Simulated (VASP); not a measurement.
# Ca4Mg3C8O24 (a cell with a defect) in VASP: a series of runs

The runs below take Ca4Mg3C8O24 (a cell with a defect) through single point, with LDA.

Everything below comes from runs of VASP 6.6.1. Logs are shortened: lines on timing, memory, paths and dates and some standing lists are left out, and cuts for length are marked.

## (1) The cell of the first run

The cell holds a defect, 39 atoms: a = 7.698 Å, b = 7.698 Å, c = 7.698 Å, α = 77.28°, β = 77.28°, γ = 77.28°.

## (2) Single point, LDA

Input file INCAR:

```
PREC = Accurate
ENCUT = 520
EDIFF = 1E-6
ISMEAR = -1
SIGMA = 0.05
LREAL = Auto
LASPH = T
NELM = 120
ALGO = Normal
ISIF = 2
LWAVE = F
LCHARG = F
NELECT = 224.0
NBANDS = 136
GGA_COMPAT = F
```

Input file KPOINTS:

```
regular mesh
0
Gamma
  1 1 1
```

Input file POSCAR:

```
Ca4Mg3C8O24
1.0
   -4.8069000000     -2.7752650000      5.3340000000
    4.8069000000     -2.7752650000      5.3340000000
    0.0000000000      5.5505300000      5.3340000000
Ca Mg C O
4 3 8 24
Direct
   -0.0185837719     -0.0177308313      0.0199291514
    0.5063634538      0.4962321841      0.0023724911
    0.4992080520      0.0042736868      0.4976993635
   -0.0131331633      0.5143793708      0.4984913253
    0.4878704442      0.4992083127      0.4991604633
    0.0170592906     -0.0038897618      0.4987539807
    0.0006146196      0.4754944798      0.0055181973
    0.2477049847      0.2524897733      0.2729960932
    0.7620320061      0.7542723273      0.7357579088
    0.7619348429      0.7363258225      0.2465837290
    0.2219708852      0.2655332642      0.7477039496
    0.7489456291      0.2716317678      0.7252231281
    0.2592301596      0.7559536196      0.2567509789
    0.2421776604      0.7187842052      0.7398255359
    0.7634431341      0.2605410558      0.2625924880
    0.6148570161      0.4160386509      0.6997005085
    0.7088755776      0.6269100697      0.3858116530
    0.3768769725      0.7329276496      0.6068432969
    0.4041010081      0.6352479011      0.2773552527
    0.2339508037      0.4121529714      0.6282119354
    0.6279025751      0.2763246350      0.3949478930
    0.1098355285      0.8538701454      0.7599163733
    0.2259086362      0.0933699938      0.3773842871
    0.8916812407      0.2415532997      0.6012986430
    0.8851038034      0.1258618803      0.2701179308
    0.8046393042      0.8695876077      0.5964517533
    0.1273925821      0.7461073463      0.3950602516
    0.1195492661      0.3925526570      0.2474031387
    0.2423070389      0.5845026327      0.8715592823
    0.8972378388      0.6881633833      0.1248724937
    0.8961168126      0.6175589063      0.7707824738
    0.7672494919      0.3872956755      0.1118215367
    0.0947114833      0.2678168110      0.8855032018
    0.6919914630      0.9062251687      0.2339730945
    0.7425693236      0.1638595522      0.8718050950
    0.4104272154      0.2549215881      0.1957685568
    0.3321672611      0.1254019862      0.7183775094
    0.2440816279      0.8570754493      0.1051796307
    0.6019519437      0.7645515402      0.8277784808
```

Potentials or basis: VASP PAW LDA potentials, release 64 (Ca_sv, Mg, C, O).

The run is started by

```
$ cat potpaw_LDA.64/Ca_sv/POTCAR potpaw_LDA.64/Mg/POTCAR potpaw_LDA.64/C/POTCAR potpaw_LDA.64/O/POTCAR > POTCAR
$ mpirun -np 1 vasp_gam > vasp.out
```

OUTCAR:

```text
PREC = Accurate
   ENCUT = 520
   EDIFF = 1E-6
   ISMEAR = -1
   LREAL = Auto
   LASPH = T
   NELM = 120
   ISIF = 2
   NELECT = 224.0

 ion  position               nearest neighbor table
   1  0.981  0.982  0.020-  38 2.21  25 2.33  22 2.35  35 2.39  30 2.41  33 2.47  34 2.56
   2  0.506  0.496  0.002-  36 2.26  32 2.27  29 2.37  39 2.37  16 2.46  19 2.48
   3  0.499  0.004  0.498-  37 2.15  23 2.39  18 2.39  34 2.40  21 2.41  26 2.56
   4  0.987  0.514  0.498-  27 2.20  20 2.25  28 2.27  24 2.29  31 2.31  17 2.40
   5  0.488  0.499  0.499-  16 1.92  19 1.96  21 2.04  18 2.08  17 2.08  20 2.16
   6  0.017  0.996  0.499-  23 1.89  26 2.01  24 2.15  25 2.17  27 2.17  22 2.25
   7  0.001  0.475  0.006-  33 1.94  30 1.98  32 2.00  31 2.12  28 2.16  29 2.17  11 2.86
   8  0.248  0.252  0.273-  36 1.27  28 1.30  23 1.33
   9  0.762  0.754  0.736-  26 1.26  39 1.27  31 1.33
  10  0.762  0.736  0.247-  17 1.26  30 1.29  34 1.29
  11  0.222  0.266  0.748-  37 1.25  33 1.28  20 1.30   7 2.86
  12  0.749  0.272  0.725-  35 1.24  24 1.30  16 1.35
  13  0.259  0.756  0.257-  38 1.27  19 1.30  27 1.30
  14  0.242  0.719  0.740-  29 1.28  18 1.29  22 1.30
  15  0.763  0.261  0.263-  25 1.24  21 1.29  32 1.34
  16  0.615  0.416  0.700-  12 1.35   5 1.92   2 2.46
  17  0.709  0.627  0.386-  10 1.26   5 2.08   4 2.40
[... 15 lines left out ...]
  33  0.095  0.268  0.886-  11 1.28   7 1.94   1 2.47
  34  0.692  0.906  0.234-  10 1.29   3 2.40   1 2.56
  35  0.743  0.164  0.872-  12 1.24   1 2.39
  36  0.410  0.255  0.196-   8 1.27   2 2.26
  37  0.332  0.125  0.718-  11 1.25   3 2.15
  38  0.244  0.857  0.105-  13 1.27   1 2.21
  39  0.602  0.765  0.828-   9 1.27   2 2.37

  LATTYP: Found a trigonal (rhomboedric) cell.
 ALAT       =     7.6980477675
 COS(alpha) =     0.2201717439

  Lattice vectors:

 A1 = (  -4.8069000000,  -2.7752650000,   5.3340000000)
 A2 = (   4.8069000000,  -2.7752650000,   5.3340000000)
 A3 = (   0.0000000000,   5.5505300000,   5.3340000000)

Analysis of symmetry for initial positions (statically):
=====================================================================
 Subroutine PRICEL returns:
 Original cell was already a primitive cell.

 Routine SETGRP: Setting up the symmetry group for a
 trigonal (rhombohedral) supercell.

 Subroutine GETGRP returns: Found  1 space group operations
 (whereof  1 operations were pure point group operations)
 out of a pool of 12 trial point group operations.

The static configuration has the point symmetry C_1 .

Analysis of symmetry for dynamics (positions and initial velocities):
=====================================================================
 Subroutine PRICEL returns:
 Original cell was already a primitive cell.

 Routine SETGRP: Setting up the symmetry group for a
 trigonal (rhombohedral) supercell.

 Subroutine GETGRP returns: Found  1 space group operations
 (whereof  1 operations were pure point group operations)
 out of a pool of 12 trial point group operations.

The dynamic configuration has the point symmetry C_1 .

 Subroutine INISYM returns: Found  1 space group operations
 (whereof  1 operations are pure point group operations),
 and found     1 'primitive' translations

----------------------------------------------------------------------------------------

                                     Primitive cell

  volume of cell :     426.9468

  direct lattice vectors                    reciprocal lattice vectors
    -4.806900000 -2.775265000  5.334000000    -0.104017142 -0.060054325  0.062492188
     4.806900000 -2.775265000  5.334000000     0.104017142 -0.060054325  0.062492188
     0.000000000  5.550530000  5.334000000     0.000000000  0.120108650  0.062492188

  length of vectors
     7.698047767  7.698047767  7.698047758     0.135393358  0.135393358  0.135393358

  position of ions in fractional coordinates (direct lattice)
     0.981416228  0.982269169  0.019929151
     0.506363454  0.496232184  0.002372491
     0.499208052  0.004273687  0.497699363
     0.986866837  0.514379371  0.498491325
     0.487870444  0.499208313  0.499160463
     0.017059291  0.996110238  0.498753981
[... 31 lines left out ...]
     0.244081628  0.857075449  0.105179631
     0.601951944  0.764551540  0.827778481

  ion indices of the primitive-cell ions
   primitive index   ion index
                 1           1
                 2           2
                 3           3
                 4           4
                 5           5
                 6           6
[... 31 lines left out ...]
                38          38
                39          39

----------------------------------------------------------------------------------------

 KPOINTS: regular mesh

Automatic generation of k-mesh.
 Grid dimensions read from file:
 generate k-points for:    1    1    1

 Generating k-lattice:

  Cartesian coordinates                     Fractional coordinates (reciprocal lattice)
    -0.104017142 -0.060054325  0.062492188     1.000000000 -0.000000000  0.000000000
     0.104017142 -0.060054325  0.062492188    -0.000000000  1.000000000  0.000000000
     0.000000000  0.120108650  0.062492188     0.000000000  0.000000000  1.000000000

  Length of vectors
     0.135393358  0.135393358  0.135393358

  Shift w.r.t. Gamma in fractional coordinates (k-lattice)
     0.000000000  0.000000000  0.000000000

 Subroutine IBZKPT returns following result:
 ===========================================

 Found      1 irreducible k-points:

 Following reciprocal coordinates:
            Coordinates               Weight
  0.000000  0.000000  0.000000      1.000000
   k-points           NKPTS =      1   k-points in BZ     NKDIM =      1   number of bands    NBANDS=    136
   number of dos      NEDOS =    301   number of ions     NIONS =     39
   total plane-waves  NPLWV = 216000
   dimension x,y,z NGX =    60 NGY =   60 NGZ =   60
   dimension x,y,z NGXF=   120 NGYF=  120 NGZF=  120
   ions per type =               4   3   8  24
   NGX,Y,Z   is equivalent  to a cutoff of  12.96, 12.96, 12.96 a.u.
   NGXF,Y,Z  is equivalent  to a cutoff of  25.92, 25.92, 25.92 a.u.
 SYSTEM =  unknown system
   PREC   = accura    normal or accurate (medium, high low for compatibility)
   ISTART =      0    job   : 0-new  1-cont  2-samecut
   ICHARG =      2    charge: 1-file 2-atom 10-const
   ISPIN  =      1    spin polarized calculation?
   LNONCOLLINEAR =      F non collinear calculations
   LSORBIT =      F    spin-orbit coupling
   LASPH  =      T    aspherical Exc in radial PAW
   ENCUT  =  520.0 eV  38.22 Ry    6.18 a.u.  14.31 14.31 14.31*2*pi/ulx,y,z
   NELM   =    120;   NELMIN=  2; NELMDL= -5     # of ELM steps
   EDIFF  = 0.1E-05   stopping-criterion for ELM
   LREAL  =      T    real-space projection
   EDIFFG = 0.1E-04   stopping-criterion for IOM
   NSW    =      0    number of steps for IOM
   IBRION =     -1    ionic relax: 0-MD 1-quasi-New 2-CG
   NFREE  =      0    steps in history (QN), initial steepest desc. (CG)
   ISIF   =      2    stress and relaxation
   ISYM   =      2    0-nonsym 1-usesym 2-fastsym
   POTIM  = 0.5000    time-step for ionic-motion
   TEBEG  =    0.0;   TEEND  =   0.0 temperature during run
   PSTRESS=    0.0 pullay stress
   NELECT =     224.0000    total number of electrons
   NUPDOWN=      -1.0000    fix difference up-down
   EMIN   =  10.00;   EMAX   =-10.00  energy-range for DOS
   EFERMI =   0.00;   METHOD = LEGACY
   ISMEAR =    -1;   SIGMA  =   0.05  broadening in eV -4-tet -1-fermi 0-gaus
   EFERMI_NEDOS =   21; number of points for ismear=-14 and -15
   IALGO  =     38    algorithm
   IMIX   =      4    mixing-type and parameters
     AMIX     =   0.40;   BMIX     =  1.00
     AMIX_MAG =   1.60;   BMIX_MAG =  1.00
  volume/ion in A,a.u.               =      10.95        73.88
  Fermi-wavevector in a.u.,A,eV,Ry     =   1.320382  2.495160 23.720511  1.743408
  Thomas-Fermi vector in A             =   2.450212
   LORBIT       =      0    0 simple, 1 ext, 2 COOP (PROOUT), +10 PAW based schemes
   GGA     = CA    functional components
   LHFCALC =     F    Hartree Fock is set to
   AEXX    =    0.0000 exact exchange contribution
   IVDW    =     0    specifies the selected vdW correction
   LEPSILON=     F    determine dielectric tensor
   LRPA    =     F    only Hartree local field effects (RPA)
 non-spin polarized calculation
  energy-cutoff  :      520.00
  volume of cell :      426.95
 maximum number of plane-waves:      5722
 NGX is ok and might be reduce to    60
   NGX = 29   NGY = 29   NGZ = 29

 number of electron     224.0000001 magnetization

 Free energy of the ion-electron system (eV)
  ---------------------------------------------------
  ext. energy  EPLUGINS =         0.00000000
  ---------------------------------------------------
  free energy    TOTEN  =      -307.87468203 eV

  energy without entropy =     -307.87468203  energy(sigma->0) =     -307.87468203

 E-fermi :   2.5561     XC(G=0): -10.5556

 val. band max:        1.3069546798   @ k =   0.0000   0.0000   0.0000
 cond. band min:       6.0865405506   @ k =   0.0000   0.0000   0.0000
 fundamental gap:      4.7795858708
 Fermi energy:         2.5561332377

 k-point     1 :       0.0000    0.0000    0.0000
  band No.  band energies     occupation
      1     -36.4159      2.00000
      2     -36.4002      2.00000
      3     -36.2506      2.00000
      4     -36.1908      2.00000
      5     -20.9625      2.00000
      6     -20.8122      2.00000
[... 116 lines left out ...]
    123       7.8590      0.00000
    124       7.8969      0.00000
 [bands above 124 left out]

------------------------ aborting loop because EDIFF is reached ----------------------------------------

  FORCE on cell =-STRESS in cart. coord.  units (eV):
  Direction    XX          YY          ZZ          XY          YZ          ZX
  --------------------------------------------------------------------------------------
  -------------------------------------------------------------------------------------
  Total        9.0174783     12.6891317     15.2779018      0.0992332     -0.8501089      0.3805528
  in kB       33.8393396     47.6177291     57.3324483      0.3723862     -3.1901517      1.4280772
  external PRESSURE =      46.2631724 kB  Pullay stress =       0.0000000 kB

 VOLUME and BASIS-vectors are now :
 -----------------------------------------------------------------------------
  energy-cutoff  :      520.00
  volume of cell :      426.95
      direct lattice vectors                 reciprocal lattice vectors
    -4.806900000 -2.775265000  5.334000000    -0.104017142 -0.060054325  0.062492188
     4.806900000 -2.775265000  5.334000000     0.104017142 -0.060054325  0.062492188
     0.000000000  5.550530000  5.334000000     0.000000000  0.120108650  0.062492188

 POSITION                                       TOTAL-FORCE (eV/Angst)
 -----------------------------------------------------------------------------------
      0.00410     -5.33913     10.58060         0.571543     -0.246812     -0.718359
     -0.04870     -2.76930      5.36050         0.369670     -0.641363      0.038703
     -2.37910      1.36520      5.34030        -1.048419     -0.386204     -0.351489
     -2.27120     -1.39947     10.66660         0.641075      0.324258     -0.106050
      0.05450      0.03120      7.92760         0.377465     -0.245432      0.182979
      4.70620     -0.04346      8.06460         0.291716      1.214940     -0.502346
[... 31 lines left out ...]
      2.94660     -2.47220      6.43460        -0.202450      0.656705      0.532051
      0.78160      0.80220     11.70430        -0.836788     -0.565560      0.345038
 -----------------------------------------------------------------------------------
    total drift:                               -0.030235      0.005780     -0.004771

  FREE ENERGIE OF THE ION-ELECTRON SYSTEM (eV)
  ---------------------------------------------------
  free  energy   TOTEN  =      -307.8746820302 eV

  energy  without entropy=     -307.8746820302  energy(sigma->0) =     -307.87468203
```

It took 3.1 min on 1 thread of AMD EPYC 7R13, shared host; peak memory 0.35 GiB.

Results:

- Free energy: -307.8747 eV
- Largest force: 3.241 eV/Å

Forces in eV/Å, atoms in the order of the input:
```
Ca   0.572 -0.247 -0.718
Ca   0.370 -0.641  0.039
Ca  -1.048 -0.386 -0.351
Ca   0.641  0.324 -0.106
Mg   0.377 -0.245  0.183
Mg   0.292  1.215 -0.502
Mg   0.710 -0.695  0.447
C   -1.643 -0.006 -0.477
C   -1.377  1.838  0.032
C    1.880 -0.849  0.989
C   -0.193 -1.101 -0.184
C    0.626 -0.049 -0.283
C   -1.115  0.197 -0.958
C    1.128  0.147  1.723
C    3.148 -0.702 -0.312
O   -2.763  0.769  0.742
O   -1.036  1.181 -0.122
O    0.251  0.754 -0.587
O    0.116 -0.962 -0.679
O   -0.068 -0.846 -0.158
O   -0.275 -0.417  0.006
O    0.396 -1.332 -0.554
O    1.512 -0.779  0.810
O    0.401 -0.757 -0.217
O   -2.440 -0.015  0.703
O    1.660 -1.411 -0.146
O    1.545 -0.869  0.624
O   -1.134  0.372 -0.575
O   -0.801  0.659  0.006
O   -0.048 -0.508  0.200
O    0.802  0.920 -0.580
O   -0.842  1.973  0.429
O   -0.203  0.918  0.026
O   -0.624 -0.088 -0.513
O    0.264  1.141  0.202
O    0.734 -0.219 -0.152
O   -0.772  0.625  0.136
O   -0.202  0.657  0.532
O   -0.837 -0.566  0.345
```

Caveat: the k points lie up to 0.85 Å⁻¹ apart, too coarse for converged energies, forces and pressures; the cell carries a net charge on a neutralising background, which shifts energy and pressure; the cell is charged against a uniform background, so pressure and absolute levels hang on convention.

## (3) Single point, LDA

Input file INCAR:

```
SYSTEM = Ca4Mg3C8O24
  PREC = Accurate
  ENCUT = 520
  EDIFF = 1E-6
  ISMEAR = -1
  SIGMA = 0.05
  LREAL = Auto
  LASPH = .True.
  NELM = 120
  ALGO = Normal
  ISIF = 2
  LWAVE = .False.
  LCHARG = .False.
  GGA = CA
  NELECT = 224.0
  NBANDS = 136
  GGA_COMPAT = .False.
```

Input file KPOINTS:

```
regular mesh
0
Gamma
  1 1 1
  0 0 0
```

Input file POSCAR:

```
Ca4Mg3C8O24
1.0
   -4.8069000000     -2.7752650000      5.3340000000
    4.8069000000     -2.7752650000      5.3340000000
    0.0000000000      5.5505300000      5.3340000000
Ca Mg C O
4 3 8 24
Direct
   -0.0157894590      0.0150828287      0.0072495624
    0.4872242694      0.4817321643     -0.0021960287
    0.5192743787     -0.0402754351      0.5049155672
    0.0173173039      0.5056361789      0.4977064348
    0.4844076878      0.5035884488      0.4937998890
    0.0086109494     -0.0013122859      0.4908640662
    0.0104114159      0.4930093481      0.0044907471
    0.2357298444      0.2531423139      0.2535162931
    0.7832561124      0.7247152648      0.7672817162
    0.7614410310      0.7507896756      0.2451371224
    0.2604232811      0.2543694834      0.7278019111
    0.7431629477      0.2837608383      0.7361433306
    0.2209903518      0.7475043213      0.2529901413
    0.2336294149      0.7379253228      0.7462930313
    0.7629171992      0.2591413770      0.2745293503
    0.6065093761      0.4051529925      0.6998486925
    0.7031313771      0.6329198062      0.3902142835
    0.3581460188      0.7361859197      0.6102049944
    0.3428423647      0.6084189317      0.2873963714
    0.2668243776      0.4077468016      0.6053500807
    0.6240234875      0.2718838549      0.3964811091
    0.1185275829      0.8862365013      0.7541598003
    0.2131898923      0.1288527936      0.3940090576
    0.8831752058      0.2560766600      0.6012805677
    0.8873084713      0.1286698476      0.2758851982
    0.8005119972      0.8563275956      0.6241690311
    0.0866958319      0.7778689373      0.3837104464
    0.0979767102      0.3844191159      0.2446570422
    0.2382194867      0.5923978553      0.8696076299
    0.8996643988      0.7045282404      0.1229539674
    0.9200862129      0.5923906087      0.7789929946
    0.7648199992      0.3939988879      0.1347131713
    0.1249914871      0.2634174997      0.8701399446
    0.6924207245      0.9169313238      0.2288931710
    0.7407518899      0.2097651833      0.8950022368
    0.3699287298      0.2590256530      0.1462049723
    0.3689336341      0.1188972281      0.7045200940
    0.2251028909      0.8396985763      0.1032525261
    0.6397053283      0.7215876225      0.8727902887
```

Potentials or basis: VASP PAW LDA potentials, release 64 (Ca_sv, Mg, C, O).

The run is started by

```
$ cat potpaw_LDA.64/Ca_sv/POTCAR potpaw_LDA.64/Mg/POTCAR potpaw_LDA.64/C/POTCAR potpaw_LDA.64/O/POTCAR > POTCAR
$ mpirun -np 1 vasp_gam > vasp.out
```

Run time: 3.1 min. Hardware: 1 thread of AMD EPYC 7R13, shared host; peak memory 0.35 GiB.

The run converged. Its results:

```
Free energy   : -307.4046 eV
Largest force : 6.194 eV/Å
```

Forces on the atoms (eV/Å):
```
Ca   0.540  0.137 -0.558
Ca  -0.542 -1.050  1.264
Ca  -0.160 -0.719  0.333
Ca   0.548  0.482 -0.764
Mg  -0.273 -0.791  0.153
Mg   0.768  0.888  0.498
Mg  -0.350  0.740 -0.423
C    3.634  4.990 -0.512
C   -0.600 -2.549 -0.231
C   -0.874  0.553 -0.229
C    4.432  0.406  1.075
C   -0.246 -2.841 -0.610
C   -1.000  1.768  0.461
C    0.328  1.194  0.490
C    4.278 -2.529 -0.159
O    0.942  0.225  0.223
O    0.397 -1.880  0.452
O   -1.353 -1.957 -0.370
O   -1.387 -0.376 -0.017
O   -1.111  1.762 -0.532
O    0.295  1.805 -0.552
O    0.066  0.629 -0.839
O   -1.908  0.739 -0.022
O    0.087  1.707 -0.094
O   -3.631  0.377  0.402
O    0.314  0.525  0.144
O    0.670  0.196  0.578
O    1.014 -0.855 -0.465
O    1.281  0.090  0.436
O    0.489  0.512  0.184
O    0.415 -0.358 -0.183
O   -0.804  0.235  0.175
O   -1.049 -1.008  0.096
O    0.567  0.268 -0.201
O   -1.433  1.767  0.399
O   -4.214 -4.429  0.332
O   -2.563  0.522 -0.218
O    0.858 -3.005 -0.248
O    1.575  1.829 -0.466
```

Levels at points of the mesh, in eV from the Fermi level:
| k point | band 109 | band 110 | band 111 | band 112 | band 113 | band 114 | band 115 | band 116 |
| --- | --- | --- | --- | --- | --- | --- | --- | --- |
| (0.00, 0.00, 0.00) | -1.60 | -1.46 | -1.35 | -1.28 | 3.62 | 3.82 | 3.98 | 4.04 |

Caveat: the k points lie up to 0.85 Å⁻¹ apart, too coarse for converged energies, forces and pressures; the cell carries a net charge on a neutralising background, which shifts energy and pressure; the cell is charged against a uniform background, so pressure and absolute levels hang on convention.
